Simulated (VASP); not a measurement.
The system is TaSiAs.

```xyz
6
Lattice="3.4990 0.0000 0.0000 0.0000 3.4990 0.0000 0.0000 0.0000 7.8570" Properties=species:S:1:pos:R:3 pbc="T T T"
Ta    0.0000    1.7495    5.8456
Ta    1.7495    0.0000    2.0114
As    0.0000    1.7495    3.0721
As    1.7495    0.0000    4.7849
Si    1.7495    1.7495    0.0000
Si    0.0000    0.0000    0.0000
```

```yaml
Program: VASP 6.6.1
Task: single point
Functional: LDA
Potentials_or_basis: VASP PAW LDA potentials, release 64 (Ta_pv, As, Si)
Cutoff: 900 eV
k_mesh: 16 × 16 × 7
Occupations: fermi-dirac, width 0.1 eV
Spin: no spin polarisation
```

On this cell: pressure -5.1 GPa; largest force 0.212 eV/Å; band gap on the k mesh none (metal or under the smearing width).

The same run follows on a disturbed copy (grid = ENCUT=900 k=16x16x7 ISMEAR=-1 SIGMA=0.1 PREC=Accurate EDIFF=1e-08 LREAL=False ADDGRID=False LASPH=True; atoms moved at random, drawn with an rms of 0.1 Å):

```
Ta As Si
1.0
     3.49900    0.00000    0.00000
     0.00000    3.49900    0.00000
     0.00000    0.00000    7.85700
Ta As Si
2 2 2
Cartesian
  0.0483 1.6297 5.8345
  1.7934 -0.0058 1.9898
  0.0001 1.7797 3.1115
  1.7395 0.0484 4.7101
  1.7936 1.6227 -0.0895
  -0.1302 -0.0161 0.0264
```

**Question.** What changes?

**Answer.** The energy (extrapolated to zero smearing) moves by +77.0 meV/atom; pressure -3.1 GPa; largest force 2.391 eV/Å; band gap on the k mesh none (metal or under the smearing width).

Forces in eV/Å, atoms in the order of the input:
```
Ta  -0.570  1.444 -0.103
Ta  -1.043 -0.098  0.168
As   0.252 -0.317 -0.851
As   0.472 -1.038  0.677
Si  -1.137  1.163  0.631
Si   2.027 -1.155 -0.523
```

Stress tensor (GPa, compression positive):
```
-2.60 -2.03 -1.26
-2.03 -4.36 -0.48
-1.26 -0.48 -2.28
```

Time and hardware: of two timed runs behind this (LDA single point; inputs of 6 atoms), the shorter took 12 min of wall time and the longer 69 min, on one MPI rank of Intel Xeon Platinum 8259CL (Skylake/Cascade Lake). Launch command: `mpirun -np 1 vasp_std > vasp.out`. The hosts were shared with other jobs.
